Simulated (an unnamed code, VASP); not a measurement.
**Cross-check of EuZnO2 between VASP and the unnamed code**

Wanted: the spread between two codes on one cell, functional and k mesh. The cell is invented: As first built, before any earlier steps moved the atoms (in the runner's words): it takes the BaEuO2 structure with some of its atoms replaced by other elements, volume scaled by an estimate. It may not be a known or stable phase. The cell is taken from a series of VASP runs on this material, whose earlier steps may have relaxed, scaled or displaced it; both programs get it as it stands.

Calculated with the unnamed code; plane waves, with VASP 6.6.1 beside it; single point at PBEsol, DFT+U.

## 1. Set-up

Symmetry: R-3m, No. 166, trigonal system. The conventional cell has a = 3.359 Å, b = 3.359 Å, c = 15.627 Å, α = 90.00°, β = 90.00°, γ = 120.00°. Nearest to Eu lie 6 O at 2.45 Å. Zn has 6 O at 2.23 Å nearest. O has 3 Zn at 2.23 Å and 3 Eu at 2.45 Å nearest. As first built, before any earlier steps moved the atoms (in the runner's words): sites of the BaEuO2 structure (space group 166) filled with other elements, volume scaled by an estimate. Farther neighbours and most contacts between anions are not listed.

Structure file:

```
Eu Zn O
1.0
     1.67933    0.96956    5.20905
    -1.67933    0.96956    5.20905
     0.00000   -1.93913    5.20905
Eu Zn O
1 1 2
Direct
  0.50000 0.50000 0.50000
  0.00000 0.00000 0.00000
  0.26251 0.26251 0.26251
  0.73749 0.73749 0.73749
```

## 2. VASP: single point, PBEsol, DFT+U

With cell and atoms fixed, the geometry can't cause a difference; cores, projectors, grids and the points listed under the comparison can.

Lines of VASP's logs that name or quote its potential files are left out.

INCAR reads:

```
SYSTEM = EuZnO2
PREC = Accurate
ENCUT = 480
EDIFF = 1E-07
NELM = 150
ISMEAR = 0
SIGMA = 0.05
LREAL = .FALSE.
ALGO = Normal
GGA = PS
NBANDS = 28
ISPIN = 2
MAGMOM = 7 0 0 0
LDAU = .TRUE.
LDAUTYPE = 2
LDAUL = 3 -1 -1
LDAUU = 5 0 0
LDAUJ = 0 0 0
LDAUPRINT = 1
LASPH = .TRUE.
LMAXMIX = 6
AMIX = 0.2
BMIX = 1E-04
AMIX_MAG = 0.8
BMIX_MAG = 1E-04
LORBIT = 11
LWAVE = .FALSE.
LCHARG = .TRUE.
KPAR = 4
```

POSCAR reads:

```
EuZnO2
1.0
    1.6793332184      0.9695631613      5.2090461267
   -1.6793332184      0.9695631613      5.2090461267
    0.0000000000     -1.9391272582      5.2090461144
Eu Zn O
1 1 2
Direct
    0.5000000000      0.5000000000      0.5000000000
    0.0000000000      0.0000000000      0.0000000000
    0.2625066564      0.2625066564      0.2625066562
    0.7374933436      0.7374933436      0.7374933438
```

KPOINTS reads:

```
Automatic mesh
0
Gamma
7 7 7
0 0 0
```

The projector-augmented-wave data sets are Eu, Zn and O (PBE family, release 64).

Run with:

```
$ mpirun -np 4 vasp_std
```

Numbers of over 12 decimals in the logs are rounded to 6 here.

The log of the run:

```text
[banner, memory and clock lines left out]
running    4 mpi-ranks, on    1 nodes
 distrk:  each k-point on    1 cores,    4 groups
 distr:  one band on    1 cores,    1 groups

 POSCAR found type information on POSCAR EuZnO
 POSCAR found :  3 types and       4 ions
|                                                                             |
|               ----> ADVICE to this user running VASP <----                  |
|                                                                             |
|     You enforced a specific xc type in the INCAR file but a different       |
|     [... a line on the potential file left out ...]
|     I HOPE YOU KNOW WHAT YOU ARE DOING!                                     |
|                                                                             |

 LDA part: xc-table for (Slater+PW92), standard interpolation
 POSCAR, INCAR and KPOINTS ok, starting setup
 FFT: planning ... GRIDC
 FFT: planning ... GRID_SOFT
 FFT: planning ... GRID
 WAVECAR not read
 entering main loop
       N       E                     dE             d eps       ncg     rms          rms(c)
DAV:   1     0.308777205416E+03    0.30878E+03   -0.16896E+04  6584   0.603E+03
DAV:   2     0.334992029507E+02   -0.27528E+03   -0.24489E+03  6364   0.526E+02
DAV:   3    -0.229310076338E+02   -0.56430E+02   -0.54232E+02  7452   0.205E+02
DAV:   4    -0.281326550489E+02   -0.52016E+01   -0.51587E+01  9172   0.525E+01
DAV:   5    -0.284726474549E+02   -0.33999E+00   -0.33879E+00  8264   0.137E+01    0.381E+01
DAV:   6    -0.312613006020E+02   -0.27887E+01   -0.49076E+00  9144   0.466E+01    0.252E+01
DAV:   7    -0.308389083074E+02    0.42239E+00   -0.45311E+00  9304   0.428E+01    0.208E+01
DAV:   8    -0.308811357966E+02   -0.42227E-01   -0.82499E-01  7412   0.141E+01    0.149E+01
DAV:   9    -0.308585533581E+02    0.22582E-01   -0.18895E-01  9408   0.720E+00    0.742E+00
DAV:  10    -0.308491913469E+02    0.93620E-02   -0.47121E-02  9096   0.411E+00    0.346E+00
DAV:  11    -0.308504885649E+02   -0.12972E-02   -0.11184E-02  9072   0.182E+00    0.132E+00
DAV:  12    -0.308504349442E+02    0.53621E-04   -0.22140E-03  9208   0.660E-01    0.915E-01
DAV:  13    -0.308501717178E+02    0.26323E-03   -0.19982E-03  7256   0.479E-01    0.420E-01
DAV:  14    -0.308501813492E+02   -0.96314E-05   -0.33331E-04  9136   0.178E-01    0.291E-01
DAV:  15    -0.308501784021E+02    0.29471E-05   -0.12085E-04  8752   0.192E-01    0.129E-01
DAV:  16    -0.308501763233E+02    0.20788E-05   -0.32763E-05  9072   0.995E-02    0.558E-02
DAV:  17    -0.308501710808E+02    0.52425E-05   -0.27743E-05  7588   0.762E-02    0.259E-02
DAV:  18    -0.308501711077E+02   -0.26882E-07   -0.73482E-06  8548   0.269E-02    0.186E-02
DAV:  19    -0.308501707075E+02    0.40015E-06   -0.13781E-06  7808   0.145E-02    0.924E-03
DAV:  20    -0.308501704067E+02    0.30082E-06   -0.63542E-07  6660   0.117E-02    0.613E-03
DAV:  21    -0.308501703460E+02    0.60669E-07   -0.21156E-07  5036   0.883E-03
   1 F= -.30850170E+02 E0= -.30849917E+02  d E =-.507040E-03  mag=     6.9942
```

Parts of OUTCAR (step 2):

```text
ion  position               nearest neighbor table
   1  0.500  0.500  0.500-   3 2.45   3 2.45   4 2.45   4 2.45   3 2.45   4 2.45   2 3.25   2 3.25
                             2 3.25   2 3.25   2 3.25   2 3.25
   2  0.000  0.000  0.000-   4 2.23   4 2.23   3 2.23   3 2.23   4 2.23   3 2.23   1 3.25   1 3.25
                             1 3.25   1 3.25   1 3.25   1 3.25
   3  0.263  0.263  0.263-   2 2.23   2 2.23   2 2.23   1 2.45   1 2.45   1 2.45
   4  0.737  0.737  0.737-   2 2.23   2 2.23   2 2.23   1 2.45   1 2.45   1 2.45

  LATTYP: Found a trigonal (rhomboedric) cell.
 ALAT       =     5.5582708041
 COS(alpha) =     0.8174321300

 Subroutine GETGRP returns: Found 12 space group operations
 (whereof 12 operations were pure point group operations)

The static configuration has the point symmetry D_3d.

 Found     44 irreducible k-points:

   k-points           NKPTS =     44   k-points in BZ     NKDIM =     44   number of bands    NBANDS=     28

   dimension x,y,z NGX =    40 NGY =   40 NGZ =   40
   dimension x,y,z NGXF=    80 NGYF=   80 NGZF=   80

   ENCUT  =  480.0 eV  35.28 Ry    5.94 a.u.   9.93  9.93  9.93*2*pi/ulx,y,z

   NELECT =      41.0000    total number of electrons

 k-points in reciprocal lattice and weights: Automatic mesh
   0.00000000  0.00000000  0.00000000       0.003
   0.14285714  0.00000000  0.00000000       0.017
   0.28571429 -0.00000000 -0.00000000       0.017
   0.42857143  0.00000000  0.00000000       0.017
   0.14285714  0.14285714  0.00000000       0.017
   0.28571429  0.14285714  0.00000000       0.035
   0.42857143  0.14285714  0.00000000       0.035
  -0.42857143  0.14285714  0.00000000       0.035
  -0.28571429  0.14285714  0.00000000       0.035
[...]
0.42857143  0.42857143  0.42857143       0.006
  -0.42857143  0.42857143  0.42857143       0.017

atom =   1  type =  1  l = 3

 onsite density matrix

spin component  1

  0.9583 -0.0000 -0.0000 -0.0134 -0.0000 -0.0000  0.0000
 -0.0000  0.9708  0.0000 -0.0000 -0.0107  0.0000  0.0000
 -0.0000  0.0000  0.9662 -0.0000 -0.0000 -0.0107 -0.0000
 -0.0134 -0.0000 -0.0000  0.9716  0.0000 -0.0000  0.0000
 -0.0000 -0.0107 -0.0000  0.0000  0.9662  0.0000 -0.0000
 -0.0000  0.0000 -0.0107 -0.0000  0.0000  0.9708  0.0000
  0.0000  0.0000 -0.0000  0.0000 -0.0000  0.0000  0.9701

spin component  2

  0.0043  0.0000  0.0000 -0.0036 -0.0000 -0.0000  0.0000
  0.0000  0.0072  0.0000 -0.0000  0.0018  0.0000  0.0000
  0.0000  0.0000  0.0036 -0.0000 -0.0000  0.0018 -0.0000
 -0.0036 -0.0000 -0.0000  0.0035 -0.0000 -0.0000  0.0000
 -0.0000  0.0018 -0.0000 -0.0000  0.0036  0.0000  0.0000
 -0.0000  0.0000  0.0018 -0.0000  0.0000  0.0072  0.0000
  0.0000  0.0000 -0.0000  0.0000  0.0000  0.0000  0.0021

 occupancies and eigenvectors

  o =  0.0003  v =  0.0000  0.0000  0.0000  0.0000  0.0000  0.0000  0.0000 -0.6697  0.0000  0.0000 -0.7427 -0.0000 -0.0000 -0.0000      0.0000  0.0000  0.0000  0.0000  0.0000  0.0000  0.0000  0.0000  0.0000  0.0000  0.0000  0.0000  0.0000  0.0000
  o =  0.0021  v =  0.0000  0.0000  0.0000  0.0000  0.0000  0.0000  0.0000 -0.0000 -0.0000  0.0000 -0.0000  0.0000 -0.0000  1.0000      0.0000  0.0000  0.0000  0.0000  0.0000  0.0000  0.0000  0.0000  0.0000  0.0000  0.0000  0.0000  0.0000  0.0000
[...]
o =  0.0080  v =  0.0000  0.0000  0.0000  0.0000  0.0000  0.0000  0.0000 -0.0000 -0.9232  0.0000  0.0000 -0.3843  0.0000 -0.0000      0.0000  0.0000  0.0000  0.0000  0.0000  0.0000  0.0000  0.0000  0.0000  0.0000  0.0000  0.0000  0.0000  0.0000
  o =  0.0080  v =  0.0000  0.0000  0.0000  0.0000  0.0000  0.0000  0.0000  0.0000 -0.0000 -0.3843 -0.0000 -0.0000 -0.9232 -0.0000      0.0000  0.0000  0.0000  0.0000  0.0000  0.0000  0.0000  0.0000  0.0000  0.0000  0.0000  0.0000  0.0000  0.0000
  o =  0.9499  v =  0.8502 -0.0000  0.0000  0.5264 -0.0000  0.0000  0.0000  0.0000  0.0000  0.0000  0.0000  0.0000  0.0000  0.0000      0.0000  0.0000  0.0000  0.0000  0.0000  0.0000  0.0000  0.0000  0.0000  0.0000  0.0000  0.0000  0.0000  0.0000
  o =  0.9576  v = -0.0000 -0.6286  0.0000 -0.0000 -0.7777  0.0000  0.0000  0.0000  0.0000  0.0000  0.0000  0.0000  0.0000  0.0000      0.0000  0.0000  0.0000  0.0000  0.0000  0.0000  0.0000  0.0000  0.0000  0.0000  0.0000  0.0000  0.0000  0.0000
  o =  0.9576  v = -0.0000  0.0000  0.7777 -0.0000  0.0000  0.6286 -0.0000  0.0000  0.0000  0.0000  0.0000  0.0000  0.0000  0.0000      0.0000  0.0000  0.0000  0.0000  0.0000  0.0000  0.0000  0.0000  0.0000  0.0000  0.0000  0.0000  0.0000  0.0000
  o =  0.9701  v = -0.0000 -0.0000  0.0000 -0.0000  0.0000 -0.0000  1.0000  0.0000  0.0000  0.0000  0.0000  0.0000  0.0000  0.0000      0.0000  0.0000  0.0000  0.0000  0.0000  0.0000  0.0000  0.0000  0.0000  0.0000  0.0000  0.0000  0.0000  0.0000
  o =  0.9795  v =  0.0000 -0.0000 -0.6286 -0.0000  0.0000  0.7777 -0.0000  0.0000  0.0000  0.0000  0.0000  0.0000  0.0000  0.0000      0.0000  0.0000  0.0000  0.0000  0.0000  0.0000  0.0000  0.0000  0.0000  0.0000  0.0000  0.0000  0.0000  0.0000
  o =  0.9795  v =  0.0000  0.7777 -0.0000 -0.0000 -0.6286  0.0000  0.0000  0.0000  0.0000  0.0000  0.0000  0.0000  0.0000  0.0000      0.0000  0.0000  0.0000  0.0000  0.0000  0.0000  0.0000  0.0000  0.0000  0.0000  0.0000  0.0000  0.0000  0.0000
  o =  0.9800  v =  0.5264 -0.0000  0.0000 -0.8502  0.0000 -0.0000 -0.0000  0.0000  0.0000  0.0000  0.0000  0.0000  0.0000  0.0000      0.0000  0.0000  0.0000  0.0000  0.0000  0.0000  0.0000  0.0000  0.0000  0.0000  0.0000  0.0000  0.0000  0.0000

 average (electrostatic) potential at core
       1 -36.1635       2 -34.7662       3 -71.3888       4 -71.3888

 E-fermi :   4.3971

 spin component 1
 k-point     1 :       0.0000    0.0000    0.0000
  band No.  band energies     occupation
    ...
     21       3.8774      1.00000
     22       4.0482      1.00000
     23       4.2003      1.00000
     24       4.3196      0.98581
     25       4.3196      0.98581
     26       7.2265      0.00000
     27       8.1965      0.00000
     28       8.1976      0.00000

 k-point     2 :       0.1429    0.0000    0.0000
  band No.  band energies     occupation
    ...
     20       3.8737      1.00000
     21       3.9850      1.00000
     22       4.1076      1.00000
     23       4.1447      1.00000
     24       4.2938      0.99827
     25       4.9300      0.00000
     26       6.9826      0.00000
     27       7.6295      0.00000
     28       8.7302      0.00000

 k-point     3 :       0.2857   -0.0000   -0.0000
  band No.  band energies     occupation
    ...
     20       3.8543      1.00000
     21       3.9216      1.00000
     22       3.9717      1.00000
     23       4.0636      1.00000
     24       4.2985      0.99736
     25       6.0283      0.00000
     26       6.3407      0.00000
     27       8.7051      0.00000
     28      10.1309      0.00000

 k-point     4 :       0.4286    0.0000    0.0000
  band No.  band energies     occupation
    ...
     20       3.8660      1.00000
     21       3.9068      1.00000
     22       3.9186      1.00000
     23       4.1016      1.00000
     24       4.3233      0.98161
     25       5.4114      0.00000
     26       7.6077      0.00000
     27       9.2849      0.00000
     28      10.2433      0.00000

 k-point     5 :       0.1429    0.1429    0.0000
  band No.  band energies     occupation
    ...
     20       3.8705      1.00000
     21       3.9859      1.00000
     22       4.0637      1.00000
     23       4.1623      1.00000
     24       4.3289      0.97324
     25       5.0588      0.00000
     26       6.9233      0.00000
     27       7.6367      0.00000
     28       8.7317      0.00000

 k-point     6 :       0.2857    0.1429    0.0000
  band No.  band energies     occupation
    ...
     20       3.8808      1.00000
     21       3.9229      1.00000
     22       4.0134      1.00000
     23       4.1003      1.00000
     24       4.2066      1.00000
     25       6.1355      0.00000
     26       6.7274      0.00000
     27       7.5930      0.00000
     28       9.8316      0.00000

  Total       -0.0902720     -0.0902720      0.3273337      0.0000000     -0.0000000      0.0000000
  in kB       -2.8421127     -2.8421126     10.3057294      0.0000000     -0.0000006      0.0000000
  external PRESSURE =       1.5405014 kB  Pullay stress =       0.0000000 kB

  energy-cutoff  :      480.00
  volume of cell :       50.89
      direct lattice vectors                 reciprocal lattice vectors
     1.679333218  0.969563161  5.209046127     0.297737218  0.171898665  0.063991253
    -1.679333218  0.969563161  5.209046127    -0.297737218  0.171898665  0.063991253
     0.000000000 -1.939127258  5.209046114     0.000000000 -0.343797330  0.063991222

 POSITION                                       TOTAL-FORCE (eV/Angst)
 -----------------------------------------------------------------------------------
      0.00000     -0.00000      7.81357        -0.000000     -0.000000      0.000000
      0.00000      0.00000      0.00000         0.000000     -0.000000      0.000000
      0.00000     -0.00000      4.10223         0.000000      0.000000     -0.000518
      0.00000     -0.00000     11.52491         0.000000     -0.000000      0.000518
 -----------------------------------------------------------------------------------
    total drift:                               -0.000000     -0.000000      0.000000

  FREE ENERGIE OF THE ION-ELECTRON SYSTEM (eV)
  ---------------------------------------------------
  free  energy   TOTEN  =       -30.8501703460 eV

  energy  without entropy=      -30.8496633061  energy(sigma->0) =      -30.84991683

 total charge
# of ion       s       p       d       f       tot
--------------------------------------------------
    1        2.039   5.785   0.390   6.795  15.008
    2        0.406   0.352   9.857   0.000  10.615
    3        1.563   3.387   0.000   0.000   4.951
    4        1.563   3.387   0.000   0.000   4.951
--------------------------------------------------
tot          5.572  12.911  10.246   6.795  35.524

 magnetization (x)
# of ion       s       p       d       f       tot
--------------------------------------------------
    1       -0.009  -0.096   0.078   6.735   6.708
    2        0.004   0.003   0.001   0.000   0.008
    3       -0.001  -0.036   0.000   0.000  -0.037
    4       -0.001  -0.036   0.000   0.000  -0.037
--------------------------------------------------
tot         -0.008  -0.164   0.079   6.735   6.642

[... 6 further parts left out ...]
```

The cell holds one magnetic atom, so no antiferromagnetic order fits into it.

[end of part 1 of 2]

[Lines on the potential files, build, host, timing and source positions are cut from VASP's logs without a mark.]

[Logs are printed without paths, hosts, clocks, repeated set-up lines and the standing remarks that a program may print on its own settings, such as how far it seeks lower states.]

[Hosts, paths, dates, database ids (printed as entryN), source tags and the programs' standing remarks are cut or masked in the printed files.]
